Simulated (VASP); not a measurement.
# ScB2Ir3 (P6/mmm) in VASP: single point with r2SCAN

Aim: the single point of ScB2Ir3 with r2SCAN.

Program: VASP 6.6.1. These are calculated values, not measurements. Logs are shortened: lines on timing, memory, paths and dates and some standing lists are left out, and cuts for length are marked.

**1. The cell of the first run**

Symmetry: P6/mmm, No. 191, hexagonal system. The conventional cell has a = 5.430 Å, b = 5.430 Å, c = 3.044 Å, α = 90.00°, β = 90.00°, γ = 120.00°. Within 4.0 Å of Sc (site symmetry 6/mmm) lie 2 Sc at 3.04 Å and 12 Ir at 3.11 Å and 6 B at 3.13 Å. B (site symmetry -6m2) has 6 Ir at 2.18 Å within 2.9 Å. Within 2.9 Å of Ir (site symmetry mmm) lie 4 B at 2.18 Å and 4 Ir at 2.71 Å.

**2. Single point, r2SCAN**

Contents of POSCAR:

```
ScB2Ir3
1.0
    5.4296690000      0.0000000000      0.0000000000
   -2.7148340000      4.7022310000      0.0000000000
    0.0000000000      0.0000000000      3.0440060000
Sc B Ir
1 2 3
Direct
    0.0000000000      0.0000000000      0.5000000000
    0.3333333333      0.6666666667      0.5000000000
    0.6666666667      0.3333333333      0.5000000000
    0.0000000000      0.5000000000      0.0000000000
    0.5000000000      0.0000000000      0.0000000000
    0.5000000000      0.5000000000      0.0000000000
```

Contents of INCAR.step1:

```
ALGO = Normal
EDIFF = 1E-4
ENCUT = 520
GGA = PE
ISMEAR = -1
LASPH = True
LCHARG = False
LREAL = False
LWAVE = True
NBANDS = 31
NELM = 80
PREC = Accurate
SIGMA = 0.1
```

Contents of INCAR.step2:

```
ALGO = Normal
EDIFF = 1E-7
ENCUT = 520
ISIF = 2
ISMEAR = -1
ISTART = 1
LASPH = True
LCHARG = False
LMIXTAU = True
LREAL = False
LWAVE = False
METAGGA = R2SCAN
NBANDS = 31
NELM = 80
PREC = Accurate
SIGMA = 0.1
```

Contents of KPOINTS:

```
k-points
0
Gamma
  8 8 11
```

Potentials or basis: VASP PAW PBE potentials, release 64 (Sc_sv, B, Ir).

The run is started by

```sh
$ cat potpaw_PBE.64/Sc_sv/POTCAR potpaw_PBE.64/B/POTCAR potpaw_PBE.64/Ir/POTCAR > POTCAR
$ cp INCAR.step1 INCAR
$ mpirun -np 1 vasp_std > vasp.out
$ cp INCAR.step2 INCAR
$ mpirun -np 1 vasp_std > vasp.out
```

OUTCAR:

```text
EDIFF = 1E-7
   ENCUT = 520
   ISIF = 2
   ISMEAR = -1
   ISTART = 1
   LASPH = True
   LREAL = False
   METAGGA = R2SCAN
   NELM = 80
   PREC = Accurate

 ion  position               nearest neighbor table
   1  0.000  0.000  0.500-   4 3.11   4 3.11   4 3.11   4 3.11   5 3.11   5 3.11   5 3.11   5 3.11
                             6 3.11   6 3.11   6 3.11   6 3.11
   2  0.333  0.667  0.500-   5 2.18   5 2.18   6 2.18   6 2.18   4 2.18   4 2.18
   3  0.667  0.333  0.500-   5 2.18   5 2.18   6 2.18   6 2.18   4 2.18   4 2.18
   4  0.000  0.500  0.000-   2 2.18   3 2.18   2 2.18   3 2.18   6 2.71   6 2.71   5 2.71   5 2.71
                             1 3.11   1 3.11   1 3.11   1 3.11
   5  0.500  0.000  0.000-   2 2.18   3 2.18   2 2.18   3 2.18   6 2.71   6 2.71   4 2.71   4 2.71
                             1 3.11   1 3.11   1 3.11   1 3.11
   6  0.500  0.500  0.000-   2 2.18   3 2.18   2 2.18   3 2.18   5 2.71   5 2.71   4 2.71   4 2.71
                             1 3.11   1 3.11   1 3.11   1 3.11

  LATTYP: Found a hexagonal cell.
 ALAT       =     5.4296690000
 C/A-ratio  =     0.5606245979

  Lattice vectors:

 A1 = (   5.4296690000,   0.0000000000,   0.0000000000)
 A2 = (  -2.7148340000,   4.7022310000,   0.0000000000)
 A3 = (   0.0000000000,   0.0000000000,   3.0440060000)

Analysis of symmetry for initial positions (statically):
=====================================================================
 Subroutine PRICEL returns:
 Original cell was already a primitive cell.

 Routine SETGRP: Setting up the symmetry group for a
 hexagonal supercell.

 Subroutine GETGRP returns: Found 24 space group operations
 (whereof 24 operations were pure point group operations)
 out of a pool of 24 trial point group operations.

The static configuration has the point symmetry D_6h.

Analysis of symmetry for dynamics (positions and initial velocities):
=====================================================================
 Subroutine PRICEL returns:
 Original cell was already a primitive cell.

 Routine SETGRP: Setting up the symmetry group for a
 hexagonal supercell.

 Subroutine GETGRP returns: Found 24 space group operations
 (whereof 24 operations were pure point group operations)
 out of a pool of 24 trial point group operations.

The dynamic configuration has the point symmetry D_6h.

 Subroutine INISYM returns: Found 24 space group operations
 (whereof 24 operations are pure point group operations),
 and found     1 'primitive' translations

----------------------------------------------------------------------------------------

                                     Primitive cell

  volume of cell :      77.7182

  direct lattice vectors                    reciprocal lattice vectors
     5.429669000  0.000000000  0.000000000     0.184173289  0.106332485  0.000000000
    -2.714834000  4.702231000  0.000000000     0.000000000  0.212665009  0.000000000
     0.000000000  0.000000000  3.044006000     0.000000000  0.000000000  0.328514464

  length of vectors
     5.429669000  5.429668500  3.044006000     0.212664990  0.212665009  0.328514464

  position of ions in fractional coordinates (direct lattice)
     0.000000000  0.000000000  0.500000000
     0.333333333  0.666666667  0.500000000
     0.666666667  0.333333333  0.500000000
     0.000000000  0.500000000  0.000000000
     0.500000000  0.000000000  0.000000000
     0.500000000  0.500000000  0.000000000

  ion indices of the primitive-cell ions
   primitive index   ion index
                 1           1
                 2           2
                 3           3
                 4           4
                 5           5
                 6           6

----------------------------------------------------------------------------------------

 KPOINTS: k-points

Automatic generation of k-mesh.
 Grid dimensions read from file:
 generate k-points for:    8    8   11

 Generating k-lattice:

  Cartesian coordinates                     Fractional coordinates (reciprocal lattice)
     0.023021661  0.013291561  0.000000000     0.125000000  0.000000000  0.000000000
     0.000000000  0.026583126  0.000000000     0.000000000  0.125000000  0.000000000
     0.000000000  0.000000000  0.029864951     0.000000000  0.000000000  0.090909091

  Length of vectors
     0.026583124  0.026583126  0.029864951

  Shift w.r.t. Gamma in fractional coordinates (k-lattice)
     0.000000000  0.000000000  0.000000000

 Subroutine IBZKPT returns following result:
 ===========================================

 Found     60 irreducible k-points:

 Following reciprocal coordinates:
            Coordinates               Weight
  0.000000  0.000000  0.000000      1.000000
  0.125000 -0.000000  0.000000      6.000000
  0.250000 -0.000000  0.000000      6.000000
  0.375000  0.000000  0.000000      6.000000
  0.500000 -0.000000  0.000000      3.000000
  0.125000  0.125000  0.000000      6.000000
[... 16 lines left out ...]
  0.250000 -0.000000  0.181818     12.000000
  0.375000  0.000000  0.181818     12.000000
 [... further k-points ...]
   k-points           NKPTS =     60   k-points in BZ     NKDIM =     60   number of bands    NBANDS=     31
   number of dos      NEDOS =    301   number of ions     NIONS =      6
   total plane-waves  NPLWV =  38400
   dimension x,y,z NGX =    40 NGY =   40 NGZ =   24
   dimension x,y,z NGXF=    80 NGYF=   80 NGZF=   48
   ions per type =               1   2   3
   NGX,Y,Z   is equivalent  to a cutoff of  12.25, 12.25, 13.11 a.u.
   NGXF,Y,Z  is equivalent  to a cutoff of  24.49, 24.49, 26.21 a.u.
 SYSTEM =  unknown system
   PREC   = accura    normal or accurate (medium, high low for compatibility)
   ISTART =      1    job   : 0-new  1-cont  2-samecut
   ICHARG =      0    charge: 1-file 2-atom 10-const
   ISPIN  =      1    spin polarized calculation?
   LNONCOLLINEAR =      F non collinear calculations
   LSORBIT =      F    spin-orbit coupling
   LASPH  =      T    aspherical Exc in radial PAW
   ENCUT  =  520.0 eV  38.22 Ry    6.18 a.u.  10.10 10.10  5.66*2*pi/ulx,y,z
   NELM   =     80;   NELMIN=  2; NELMDL=  0     # of ELM steps
   EDIFF  = 0.1E-06   stopping-criterion for ELM
   LREAL  =      F    real-space projection
   EDIFFG = 0.1E-05   stopping-criterion for IOM
   NSW    =      0    number of steps for IOM
   IBRION =     -1    ionic relax: 0-MD 1-quasi-New 2-CG
   NFREE  =      0    steps in history (QN), initial steepest desc. (CG)
   ISIF   =      2    stress and relaxation
   ISYM   =      2    0-nonsym 1-usesym 2-fastsym
   POTIM  = 0.5000    time-step for ionic-motion
   TEBEG  =    0.0;   TEEND  =   0.0 temperature during run
   PSTRESS=    0.0 pullay stress
   NELECT =      44.0000    total number of electrons
   NUPDOWN=      -1.0000    fix difference up-down
   EMIN   =  10.00;   EMAX   =-10.00  energy-range for DOS
   EFERMI =   0.00;   METHOD = LEGACY
   ISMEAR =    -1;   SIGMA  =   0.10  broadening in eV -4-tet -1-fermi 0-gaus
   EFERMI_NEDOS =   21; number of points for ismear=-14 and -15
   IALGO  =     38    algorithm
   IMIX   =      4    mixing-type and parameters
     AMIX     =   0.40;   BMIX     =  1.00
     AMIX_MAG =   1.60;   BMIX_MAG =  1.00
  volume/ion in A,a.u.               =      12.95        87.41
  Fermi-wavevector in a.u.,A,eV,Ry     =   1.354310  2.559275 24.955205  1.834156
  Thomas-Fermi vector in A             =   2.481492
   LORBIT       =      0    0 simple, 1 ext, 2 COOP (PROOUT), +10 PAW based schemes
   METAGGA = R2SCAN    functional components
   LHFCALC =     F    Hartree Fock is set to
   AEXX    =    0.0000 exact exchange contribution
   IVDW    =     0    specifies the selected vdW correction
   LEPSILON=     F    determine dielectric tensor
   LRPA    =     F    only Hartree local field effects (RPA)
 non-spin polarized calculation
  energy-cutoff  :      520.00
  volume of cell :       77.72
 maximum number of plane-waves:      2117
   NGX = 21   NGY = 21   NGZ = 11

 number of electron      43.9999999 magnetization

 Free energy of the ion-electron system (eV)
  ---------------------------------------------------
  ext. energy  EPLUGINS =         0.00000000
  ---------------------------------------------------
  free energy    TOTEN  =      -187.27943612 eV

  energy without entropy =     -187.21777541  energy(sigma->0) =     -187.24860576

 E-fermi :   8.2153     XC(G=0): -13.7312

 val. band max:        8.1990550509   @ k =   0.1250   0.1250   0.4545
 cond. band min:       8.2468440354   @ k =   0.2500   0.1250   0.3636
 fundamental gap:      0.0477889845
 Fermi energy:         8.2152975544

 k-point     1 :       0.0000    0.0000    0.0000
  band No.  band energies     occupation
      1     -44.1753      2.00000
      2     -21.7841      2.00000
      3     -21.7841      2.00000
      4     -21.6527      2.00000
      5      -5.0566      2.00000
      6       0.0945      2.00000
[... 23 lines left out ...]
     30      12.6327      0.00000
     31      12.6327      0.00000

 k-point     2 :       0.1250   -0.0000    0.0000
  band No.  band energies     occupation
      1     -44.1753      2.00000
      2     -21.7852      2.00000
      3     -21.7844      2.00000
      4     -21.6528      2.00000
      5      -4.9383      2.00000
      6      -0.4553      2.00000
[... 23 lines left out ...]
     30      12.2351      0.00000
     31      12.3381      0.00000

 k-point     3 :       0.2500   -0.0000    0.0000
  band No.  band energies     occupation
      1     -44.1752      2.00000
      2     -21.7877      2.00000
      3     -21.7853      2.00000
      4     -21.6530      2.00000
      5      -4.6026      2.00000
      6      -1.2651      2.00000
[... 23 lines left out ...]
     30      11.6421      0.00000
     31      11.9997      0.00000

 k-point     4 :       0.3750    0.0000    0.0000
  band No.  band energies     occupation
      1     -44.1750      2.00000
      2     -21.7902      2.00000
      3     -21.7862      2.00000
      4     -21.6532      2.00000
      5      -4.1267      2.00000
      6      -2.0358      2.00000
[... 23 lines left out ...]
     30      11.7765      0.00000
     31      12.4487      0.00000

 k-point     5 :       0.5000   -0.0000    0.0000
  band No.  band energies     occupation
      1     -44.1750      2.00000
      2     -21.7913      2.00000
      3     -21.7865      2.00000
      4     -21.6533      2.00000
      5      -3.8134      2.00000
      6      -2.4480      2.00000
[... 23 lines left out ...]
     30      11.6925      0.00000
     31      13.1234      0.00000
[... 542 lines left out ...]
     30      12.3627      0.00000
     31      12.3628      0.00000

 k-point    22 :       0.1250   -0.0000    0.1818
  band No.  band energies     occupation
      1     -44.1625      2.00000
      2     -21.7725      2.00000
      3     -21.7718      2.00000
      4     -21.7672      2.00000
      5      -4.3282      2.00000
      6      -1.1571      2.00000
[... 23 lines left out ...]
     30      12.3863      0.00000
     31      12.4476      0.00000

 k-point    23 :       0.2500   -0.0000    0.1818
  band No.  band energies     occupation
      1     -44.1624      2.00000
      2     -21.7741      2.00000
      3     -21.7723      2.00000
      4     -21.7669      2.00000
      5      -4.0037      2.00000
      6      -1.4185      2.00000
[... 23 lines left out ...]
     30      12.3763      0.00000
     31      12.7010      0.00000

 k-point    24 :       0.3750    0.0000    0.1818
  band No.  band energies     occupation
      1     -44.1623      2.00000
      2     -21.7755      2.00000
      3     -21.7728      2.00000
      4     -21.7668      2.00000
      5      -3.5532      2.00000
      6      -1.8392      2.00000
[... 23 lines left out ...]
     30      12.4947      0.00000
     31      12.9871      0.00000

 [... further k-points ...]
[... 5 lines left out ...]
  --------------------------------------------------------------------------------------
  -------------------------------------------------------------------------------------
  Total        0.0837243      0.0837243     -0.1413800      0.0000000     -0.0000000      0.0000000
  in kB        1.7259946      1.7259944     -2.9145776      0.0000002     -0.0000000      0.0000000
  external PRESSURE =       0.1791371 kB  Pullay stress =       0.0000000 kB

 VOLUME and BASIS-vectors are now :
 -----------------------------------------------------------------------------
  energy-cutoff  :      520.00
  volume of cell :       77.72
      direct lattice vectors                 reciprocal lattice vectors
     5.429669000  0.000000000  0.000000000     0.184173289  0.106332485  0.000000000
    -2.714834000  4.702231000  0.000000000     0.000000000  0.212665009  0.000000000
     0.000000000  0.000000000  3.044006000     0.000000000  0.000000000  0.328514464

 POSITION                                       TOTAL-FORCE (eV/Angst)
 -----------------------------------------------------------------------------------
      0.00000      0.00000      1.52200         0.000000      0.000000     -0.000000
      0.00000      3.13482      1.52200        -0.000000     -0.000000     -0.000000
      2.71483      1.56741      1.52200         0.000000      0.000000      0.000000
     -1.35742      2.35112      0.00000         0.000000      0.000000     -0.000000
      2.71483      0.00000      0.00000         0.000000      0.000000     -0.000000
      1.35742      2.35112      0.00000         0.000000      0.000000     -0.000000
 -----------------------------------------------------------------------------------
    total drift:                               -0.000000      0.000000     -0.000000

  FREE ENERGIE OF THE ION-ELECTRON SYSTEM (eV)
  ---------------------------------------------------
  free  energy   TOTEN  =      -187.2794361176 eV

  energy  without entropy=     -187.2177754114  energy(sigma->0) =     -187.24860576
```

Wall time 6.7 min (1 thread of Intel Xeon Platinum 8259CL at 2.50GHz (Skylake/Cascade Lake), shared host); peak memory 0.3 GiB.

What came out:

```yaml
Free_energy: -187.2794 eV
Pressure: 0.0 GPa
Band_gap_on_the_k_mesh: zero (band 22 reaches 8.57 eV, above the bottom of band 23 at 7.69 eV)
```

Stress tensor (GPa, compression positive):
```
 0.17  0.00  0.00
 0.00  0.17  0.00
 0.00  0.00 -0.29
```

Caveat: the PAW data sets were made with another functional, which shifts forces and pressure a little; spin-orbit coupling is left out, which moves the levels of the heavy elements.
